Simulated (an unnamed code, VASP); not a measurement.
# Co2CuS4 (Carrollite): VASP beside the unnamed code, part 2 of 2

Aim: how closely do two programs agree when they are given the same cell, functional and k mesh?

VASP 6.6.1 and the unnamed code.

So far. Step 2 (unnamed code: single point, PBE, DFT+U): The run ends at a pressure of 0.85 GPa, with forces up to 1.9 eV/Å.

## 3. VASP: single point, PBE, DFT+U

Level of this step: PBE, DFT+U (Co d 3.5 eV, Cu d 6 eV), spin-polarised from a ferrimagnetic start; plane waves and PAW (Co, Cu, S) (VASP).

The same cell, functional, mesh and smearing now go to VASP, with its own data sets and cutoff.

Lines of VASP's logs that name or quote its potential files are left out.

Input file INCAR:

```
SYSTEM = Co2CuS4
PREC = Normal
ENCUT = 360
EDIFF = 1E-06
NELM = 150
ISMEAR = -1
SIGMA = 0.1
LREAL = .FALSE.
ALGO = Normal
GGA = PE
NBANDS = 75
ISPIN = 2
MAGMOM = 3 3 3 3 -1 -1 0 0 0 0 0 0 0 0
LDAU = .TRUE.
LDAUTYPE = 2
LDAUL = 2 2 -1
LDAUU = 3.5 6 0
LDAUJ = 0 0 0
LDAUPRINT = 1
LASPH = .TRUE.
LMAXMIX = 4
LORBIT = 11
LWAVE = .FALSE.
LCHARG = .FALSE.
KPAR = 4
AMIX = 0.2
BMIX = 1E-04
AMIX_MAG = 0.8
BMIX_MAG = 1E-04
```

Input file POSCAR:

```
Co2CuS4
1.0
    0.0000000000      4.7320000000      4.7320000000
    4.7320000000      0.0000000000      4.7320000000
    4.7320000000      4.7320000000      0.0000000000
Co Cu S
4 2 8
Direct
    0.1250000000      0.1250000000      0.1250000000
    0.6250000000      0.1250000000      0.1250000000
    0.1250000000      0.1250000000      0.6250000000
    0.1250000000      0.6250000000      0.1250000000
    0.7500000000      0.7500000000      0.7500000000
    0.5000000000      0.5000000000      0.5000000000
    0.8820000000      0.8820000000      0.8820000000
    0.8960000000      0.3680000000      0.3680000000
    0.8820000000      0.8820000000      0.3540000000
    0.3680000000      0.8960000000      0.3680000000
    0.3540000000      0.8820000000      0.8820000000
    0.3680000000      0.3680000000      0.3680000000
    0.8820000000      0.3540000000      0.8820000000
    0.3680000000      0.3680000000      0.8960000000
```

Input file KPOINTS:

```
Automatic mesh
0
Gamma
4 4 4
0 0 0
```

Potentials, in the order of the species: Co, Cu and S (PBE family, release 64).

Launch:

```console
mpirun -np 4 vasp_std
```

Numbers of over 12 decimals in the logs are rounded to 6 here.

Log:

```text
[banner, memory and clock lines left out]
running    4 mpi-ranks, on    1 nodes
 distrk:  each k-point on    1 cores,    4 groups
 distr:  one band on    1 cores,    1 groups

 POSCAR found type information on POSCAR CoCuS
 POSCAR found :  3 types and      14 ions
 LDA part: xc-table for (Slater+PW92), standard interpolation
 POSCAR, INCAR and KPOINTS ok, starting setup
 FFT: planning ... GRIDC
 FFT: planning ... GRID_SOFT
 FFT: planning ... GRID
 WAVECAR not read
 entering main loop
       N       E                     dE             d eps       ncg     rms          rms(c)
DAV:   1     0.902660124973E+03    0.90266E+03   -0.34849E+04  2400   0.125E+03
DAV:   2     0.873723615963E+02   -0.81529E+03   -0.76715E+03  2416   0.341E+02
DAV:   3    -0.537685302553E+02   -0.14114E+03   -0.12671E+03  2624   0.151E+02
DAV:   4    -0.661291894752E+02   -0.12361E+02   -0.12115E+02  3104   0.479E+01
DAV:   5    -0.668727521777E+02   -0.74356E+00   -0.74197E+00  3584   0.125E+01    0.484E+01
DAV:   6    -0.651583913053E+02    0.17144E+01   -0.80665E+01  3392   0.118E+02    0.581E+01
DAV:   7    -0.550872660132E+02    0.10071E+02   -0.28434E+01  3556   0.118E+02    0.212E+01
DAV:   8    -0.560180576522E+02   -0.93079E+00   -0.53939E+00  3704   0.332E+01    0.168E+01
DAV:   9    -0.569812485511E+02   -0.96319E+00   -0.26022E+00  3884   0.244E+01    0.889E+00
DAV:  10    -0.578107430751E+02   -0.82949E+00   -0.19071E+00  4077   0.244E+01    0.582E+00
DAV:  11    -0.582861540151E+02   -0.47541E+00   -0.46548E-01  3898   0.846E+00    0.467E+00
DAV:  12    -0.586922996020E+02   -0.40615E+00   -0.25020E-01  3954   0.368E+00    0.369E+00
DAV:  13    -0.592155243316E+02   -0.52322E+00   -0.37010E-01  4368   0.926E+00    0.130E+00
DAV:  14    -0.593207472186E+02   -0.10522E+00   -0.29548E-01  3737   0.360E+00    0.112E+00
[...]
DAV:  20    -0.593691436103E+02   -0.10258E-03   -0.14268E-04  4450   0.131E-01    0.701E-02
DAV:  21    -0.593691783554E+02   -0.34745E-04   -0.82209E-05  4104   0.899E-02    0.475E-02
DAV:  22    -0.593691979637E+02   -0.19608E-04   -0.23530E-05  3893   0.641E-02    0.199E-02
DAV:  23    -0.593692045552E+02   -0.65915E-05   -0.16455E-05  3116   0.306E-02    0.121E-02
DAV:  24    -0.593692063980E+02   -0.18428E-05   -0.25425E-06  1934   0.143E-02    0.971E-03
DAV:  25    -0.593692096366E+02   -0.32387E-05   -0.18153E-06  1742   0.240E-02    0.474E-03
DAV:  26    -0.593692108220E+02   -0.11854E-05   -0.44560E-06  2614   0.146E-02    0.305E-03
DAV:  27    -0.593692113080E+02   -0.48596E-06   -0.22909E-06  1808   0.771E-03
   1 F= -.59369211E+02 E0= -.59277597E+02  d E =-.183228E+00  mag=     0.0004
```

Hardware: 4 MPI ranks of Intel Xeon Platinum 8259CL at 2.50GHz (Skylake/Cascade Lake), shared host.

Parts of OUTCAR (step 3):

```text
ion  position               nearest neighbor table
   1  0.125  0.125  0.125-   8 2.30   9 2.30  10 2.30  11 2.30  13 2.30  14 2.30
   2  0.625  0.125  0.125-   9 2.30  10 2.30  13 2.30  14 2.30   7 2.30  12 2.30
   3  0.125  0.125  0.625-   8 2.30  10 2.30  11 2.30  13 2.30  12 2.30   7 2.30
   4  0.125  0.625  0.125-   8 2.30   9 2.30  11 2.30  14 2.30  12 2.30   7 2.30
   5  0.750  0.750  0.750-   7 2.16   9 2.16  11 2.16  13 2.16
   6  0.500  0.500  0.500-  12 2.16  10 2.16   8 2.16  14 2.16
   7  0.882  0.882  0.882-   5 2.16   3 2.30   4 2.30   2 2.30
   8  0.896  0.368  0.368-   6 2.16   4 2.30   3 2.30   1 2.30
   9  0.882  0.882  0.354-   5 2.16   4 2.30   2 2.30   1 2.30
  10  0.368  0.896  0.368-   6 2.16   3 2.30   2 2.30   1 2.30
  11  0.354  0.882  0.882-   5 2.16   4 2.30   3 2.30   1 2.30
  12  0.368  0.368  0.368-   6 2.16   3 2.30   4 2.30   2 2.30
  13  0.882  0.354  0.882-   5 2.16   3 2.30   2 2.30   1 2.30
  14  0.368  0.368  0.896-   6 2.16   4 2.30   2 2.30   1 2.30

  LATTYP: Found a face centered cubic cell.
 ALAT       =     9.4640000000

 Subroutine GETGRP returns: Found 48 space group operations
 (whereof 24 operations were pure point group operations)

The static configuration has the point symmetry T_d .
 The point group associated with its full space group is O_h .

 Found      8 irreducible k-points:

   k-points           NKPTS =      8   k-points in BZ     NKDIM =      8   number of bands    NBANDS=     75

   dimension x,y,z NGX =    32 NGY =   32 NGZ =   32
   dimension x,y,z NGXF=    64 NGYF=   64 NGZF=   64

   ENCUT  =  360.0 eV  26.46 Ry    5.14 a.u.  10.35 10.35 10.35*2*pi/ulx,y,z

   NELECT =     106.0000    total number of electrons

 k-points in reciprocal lattice and weights: Automatic mesh
   0.00000000  0.00000000  0.00000000       0.016
   0.25000000  0.00000000  0.00000000       0.125
   0.50000000  0.00000000  0.00000000       0.062
   0.25000000  0.25000000  0.00000000       0.094
   0.50000000  0.25000000  0.00000000       0.375
  -0.25000000  0.25000000  0.00000000       0.188
   0.50000000  0.50000000  0.00000000       0.047
  -0.25000000  0.50000000  0.25000000       0.094

atom =   1  type =  1  l = 2

 onsite density matrix

spin component  1

  0.9228 -0.0002 -0.0140 -0.0002 -0.0000
 -0.0002  0.9228  0.0070 -0.0002 -0.0121
 -0.0140  0.0070  0.4732  0.0070  0.0000
 -0.0002 -0.0002  0.0070  0.9228  0.0121
 -0.0000 -0.0121  0.0000  0.0121  0.4732

spin component  2

  0.9228 -0.0002 -0.0139 -0.0002 -0.0000
 -0.0002  0.9228  0.0070 -0.0002 -0.0121
 -0.0139  0.0070  0.4730  0.0070  0.0000
 -0.0002 -0.0002  0.0070  0.9228  0.0121
 -0.0000 -0.0121  0.0000  0.0121  0.4730

 occupancies and eigenvectors

  o =  0.4724  v =  0.0000  0.0000  0.0000  0.0000  0.0000 -0.0067  0.0295 -0.2180 -0.0227  0.9752      0.0000  0.0000  0.0000  0.0000  0.0000  0.0000  0.0000  0.0000  0.0000  0.0000
  o =  0.4724  v =  0.0000  0.0000  0.0000  0.0000  0.0000 -0.0301  0.0092 -0.9752  0.0209 -0.2180      0.0000  0.0000  0.0000  0.0000  0.0000  0.0000  0.0000  0.0000  0.0000  0.0000
  o =  0.4726  v = -0.0298  0.0222 -0.9622  0.0077  0.2697  0.0000  0.0000  0.0000  0.0000  0.0000      0.0000  0.0000  0.0000  0.0000  0.0000  0.0000  0.0000  0.0000  0.0000  0.0000
  o =  0.4726  v =  0.0084  0.0217  0.2697 -0.0300  0.9622  0.0000  0.0000  0.0000  0.0000  0.0000      0.0000  0.0000  0.0000  0.0000  0.0000  0.0000  0.0000  0.0000  0.0000  0.0000
  o =  0.9223  v =  0.0000  0.0000  0.0000  0.0000  0.0000  0.5774  0.5774  0.0000  0.5774  0.0000      0.0000  0.0000  0.0000  0.0000  0.0000  0.0000  0.0000  0.0000  0.0000  0.0000
  o =  0.9224  v =  0.5774  0.5774  0.0000  0.5774 -0.0000  0.0000  0.0000  0.0000  0.0000  0.0000      0.0000  0.0000  0.0000  0.0000  0.0000  0.0000  0.0000  0.0000  0.0000  0.0000
  o =  0.9237  v =  0.0000  0.0000  0.0000  0.0000  0.0000 -0.6019 -0.1761  0.0279  0.7780  0.0255      0.0000  0.0000  0.0000  0.0000  0.0000  0.0000  0.0000  0.0000  0.0000  0.0000
  o =  0.9237  v =  0.0000  0.0000  0.0000  0.0000  0.0000  0.5509 -0.7967 -0.0255  0.2458  0.0279      0.0000  0.0000  0.0000  0.0000  0.0000  0.0000  0.0000  0.0000  0.0000  0.0000
  o =  0.9237  v =  0.7850 -0.5851 -0.0365 -0.1999  0.0103  0.0000  0.0000  0.0000  0.0000  0.0000      0.0000  0.0000  0.0000  0.0000  0.0000  0.0000  0.0000  0.0000  0.0000  0.0000
  o =  0.9237  v = -0.2224 -0.5687  0.0103  0.7910  0.0365  0.0000  0.0000  0.0000  0.0000  0.0000      0.0000  0.0000  0.0000  0.0000  0.0000  0.0000  0.0000  0.0000  0.0000  0.0000

atom =   2  type =  1  l = 2

 onsite density matrix

spin component  1

  0.9228  0.0002  0.0140 -0.0002  0.0000
  0.0002  0.9228  0.0070  0.0002 -0.0121
  0.0140  0.0070  0.4732 -0.0070 -0.0000
 -0.0002  0.0002 -0.0070  0.9228 -0.0121
  0.0000 -0.0121 -0.0000 -0.0121  0.4732

spin component  2

  0.9228  0.0002  0.0139 -0.0002  0.0000
  0.0002  0.9228  0.0070  0.0002 -0.0121
  0.0139  0.0070  0.4730 -0.0070 -0.0000
 -0.0002  0.0002 -0.0070  0.9228 -0.0121
[...]
o =  0.9460  v =  0.0000  0.0000  0.0000  0.0000  0.0000  0.0000 -0.0000  0.9146 -0.0000  0.4043      0.0000  0.0000  0.0000  0.0000  0.0000  0.0000  0.0000  0.0000  0.0000  0.0000

 average (electrostatic) potential at core
       1 -81.4520       2 -81.4520       3 -81.4520       4 -81.4520       5 -63.4109
       6 -63.4109       7 -85.2289       8 -85.2289       9 -85.2289      10 -85.2289
      11 -85.2289      12 -85.2289      13 -85.2289      14 -85.2289

 E-fermi :   6.3748

 spin component 1
 k-point     1 :       0.0000    0.0000    0.0000
  band No.  band energies     occupation
    ...
     47       4.8598      1.00000
     48       4.8598      1.00000
     49       5.0267      1.00000
     50       5.0267      1.00000
     51       5.0267      1.00000
     52       6.9513      0.00313
     53       6.9513      0.00313
     54       6.9513      0.00313
     55       8.7245      0.00000
     56       8.7245      0.00000
    ...

 k-point     2 :       0.2500    0.0000    0.0000
  band No.  band energies     occupation
    ...
     48       4.9882      1.00000
     49       5.0965      1.00000
     50       5.2187      0.99999
     51       5.2187      0.99999
     52       6.1908      0.86295
     53       6.7767      0.01765
     54       6.7767      0.01765
     55       8.2906      0.00000
     56       8.2906      0.00000
     57       8.2979      0.00000
    ...

 k-point     3 :       0.5000    0.0000    0.0000
  band No.  band energies     occupation
    ...
     50       5.5791      0.99965
     51       5.8163      0.99626
     52       5.8163      0.99626
     53       6.2419      0.79068
     54       6.2419      0.79066
     55       7.8539      0.00000
     56       8.0168      0.00000
     57       8.0168      0.00000
     58       8.1385      0.00000
     59       8.2449      0.00000
    ...

 k-point     4 :       0.2500    0.2500    0.0000
  band No.  band energies     occupation
    ...
     48       5.0799      1.00000
     49       5.2607      0.99999
     50       5.2607      0.99999
     51       5.4003      0.99994
     52       5.9663      0.98345
     53       6.7155      0.03210
     54       6.7155      0.03209
     55       7.9987      0.00000
     56       7.9987      0.00000
     57       8.0056      0.00000
    ...

 k-point     5 :       0.5000    0.2500    0.0000
  band No.  band energies     occupation
    ...
     50       5.4986      0.99984
     51       5.6751      0.99909
     52       5.7141      0.99865
     53       6.2481      0.78035
     54       6.3559      0.54707
     55       7.5962      0.00000
     56       7.6635      0.00000
     57       7.8266      0.00000
     58       8.2178      0.00000
     59       8.2659      0.00000
    ...

 k-point     6 :      -0.2500    0.2500    0.0000
  band No.  band energies     occupation
    ...
     49       5.3863      0.99995
     50       5.3872      0.99995
     51       5.5895      0.99961
     52       5.6349      0.99939
     53       6.2886      0.70321
     54       6.5285      0.17697
     55       7.9298      0.00000
     56       8.0186      0.00000
     57       8.0299      0.00000
     58       8.0537      0.00000
    ...

  Total       -1.1856763     -1.1856763     -1.1856763      0.0000000      0.0000000      0.0000000
  in kB       -8.9642202     -8.9642202     -8.9642202      0.0000000      0.0000000      0.0000000
  external PRESSURE =      -8.9642202 kB  Pullay stress =       0.0000000 kB

  energy-cutoff  :      360.00
  volume of cell :      211.92
      direct lattice vectors                 reciprocal lattice vectors
     0.000000000  4.732000000  4.732000000    -0.105663567  0.105663567  0.105663567
     4.732000000  0.000000000  4.732000000     0.105663567 -0.105663567  0.105663567
     4.732000000  4.732000000  0.000000000     0.105663567  0.105663567 -0.105663567

 POSITION                                       TOTAL-FORCE (eV/Angst)
 -----------------------------------------------------------------------------------
      1.18300      1.18300      1.18300         0.000000      0.000000      0.000000
      1.18300      3.54900      3.54900         0.000000      0.000000      0.000000
      3.54900      3.54900      1.18300         0.000000      0.000000      0.000000
      3.54900      1.18300      3.54900         0.000000      0.000000      0.000000
      7.09800      7.09800      7.09800         0.000000      0.000000      0.000000
      4.73200      4.73200      4.73200         0.000000      0.000000      0.000000
      8.34725      8.34725      8.34725         0.940065      0.940065      0.940065
      3.48275      5.98125      5.98125        -0.940065      0.940065      0.940065
      5.84875      5.84875      8.34725        -0.940065     -0.940065      0.940065
      5.98125      3.48275      5.98125         0.940065     -0.940065      0.940065
      8.34725      5.84875      5.84875         0.940065     -0.940065     -0.940065
      3.48275      3.48275      3.48275        -0.940065     -0.940065     -0.940065
      5.84875      8.34725      5.84875        -0.940065      0.940065     -0.940065
      5.98125      5.98125      3.48275         0.940065      0.940065     -0.940065
 -----------------------------------------------------------------------------------
    total drift:                                0.000000      0.000000      0.000000

  FREE ENERGIE OF THE ION-ELECTRON SYSTEM (eV)
  ---------------------------------------------------
  free  energy   TOTEN  =       -59.3692113080 eV

  energy  without entropy=      -59.1859836198  energy(sigma->0) =      -59.27759746

 total charge
# of ion       s       p       d       tot
------------------------------------------
    1        0.409   0.527   7.398   8.334
    2        0.409   0.527   7.398   8.334
    3        0.409   0.527   7.398   8.334
    4        0.409   0.527   7.398   8.334
    5        0.443   0.514   9.376  10.333
    6        0.443   0.514   9.376  10.333
    7        1.341   2.337   0.000   3.677
    8        1.341   2.337   0.000   3.677
    9        1.341   2.337   0.000   3.677
   10        1.341   2.337   0.000   3.677
   11        1.341   2.337   0.000   3.677
   12        1.341   2.337   0.000   3.677
   13        1.341   2.337   0.000   3.677
   14        1.341   2.337   0.000   3.677
--------------------------------------------------
tot         13.249  21.829  48.345  83.423

 magnetization (x)
# of ion       s       p       d       tot
------------------------------------------
    1        0.000   0.000   0.000   0.000
    2        0.000   0.000   0.000   0.000
    3        0.000   0.000   0.000   0.000
    4        0.000   0.000   0.000   0.000
    5       -0.000  -0.000  -0.000  -0.000
    6       -0.000  -0.000  -0.000  -0.000
    7       -0.000  -0.000   0.000  -0.000
    8       -0.000  -0.000   0.000  -0.000
    9       -0.000  -0.000   0.000  -0.000
   10       -0.000  -0.000   0.000  -0.000
   11       -0.000  -0.000   0.000  -0.000
   12       -0.000  -0.000   0.000  -0.000
   13       -0.000  -0.000   0.000  -0.000
   14       -0.000  -0.000   0.000  -0.000
--------------------------------------------------
tot         -0.000  -0.001   0.001   0.000

[... 6 further parts left out ...]
```

The moments of the start collapse, so the state is non-magnetic; other starts or orders were not tried.

## 4. Differences

Known differences besides the PAW data sets themselves: U acts on the PAW sphere in VASP and on atomic orbitals in the unnamed code, so only states and trends compare; the data sets hold 154 valence electrons in the unnamed code (default PAW (the set named soft_2) files) and 106 in VASP; the cutoff is 420 eV in the unnamed code and 360 eV in VASP (PREC = Normal). Total energies have different zeros and are not compared.

The two programs side by side:

```
      quantity  unnamed  VASP  difference
pressure (GPa)    0.85  -0.90       +1.74
```

Forces on 10 of the 14 atoms, picked by the larger force of the two programs (eV/Å; atoms numbered as in POSCAR):

```
atom         unnamed x, y, z            VASP x, y, z
 Cu5     0.000, 0.000, 0.000     0.000, 0.000, 0.000
 Cu6     0.000, 0.000, 0.000     0.000, 0.000, 0.000
  S7     1.080, 1.080, 1.080     0.940, 0.940, 0.940
  S8    -1.080, 1.080, 1.080    -0.940, 0.940, 0.940
  S9   -1.080, -1.080, 1.080   -0.940, -0.940, 0.940
 S10    1.080, -1.080, 1.080    0.940, -0.940, 0.940
 S11   1.080, -1.080, -1.080   0.940, -0.940, -0.940
 S12  -1.080, -1.080, -1.080  -0.940, -0.940, -0.940
 S13   -1.080, 1.080, -1.080   -0.940, 0.940, -0.940
 S14    1.080, 1.080, -1.080    0.940, 0.940, -0.940
```

The forces differ by 106 meV/Å r.m.s., which is 14.9 % of the r.m.s. force of 0.71 eV/Å (both taken over all components). The unnamed code's pressure holds a Pulay correction of 0.06 GPa; VASP's holds none.

## 5. Outcome

| Quantity | Value |
| --- | --- |
| r.m.s. force difference (single point, PBE, DFT+U) | 15 % of the r.m.s. force |

The r.m.s. force difference is 15 % of the r.m.s. force (single point, PBE, DFT+U), beyond the 3 % picked in this series as the mark of a large difference. How closely two codes agree says nothing of how well the functional describes the real material.

[Lines on the potential files, build, host, timing and source positions are cut from VASP's logs without a mark.]

[Logs are printed without paths, hosts, clocks, repeated set-up lines and the standing remarks that a program may print on its own settings, such as how far it seeks lower states.]

[Hosts, paths, dates, database ids (printed as entryN), source tags and the programs' standing remarks are cut or masked in the printed files.]
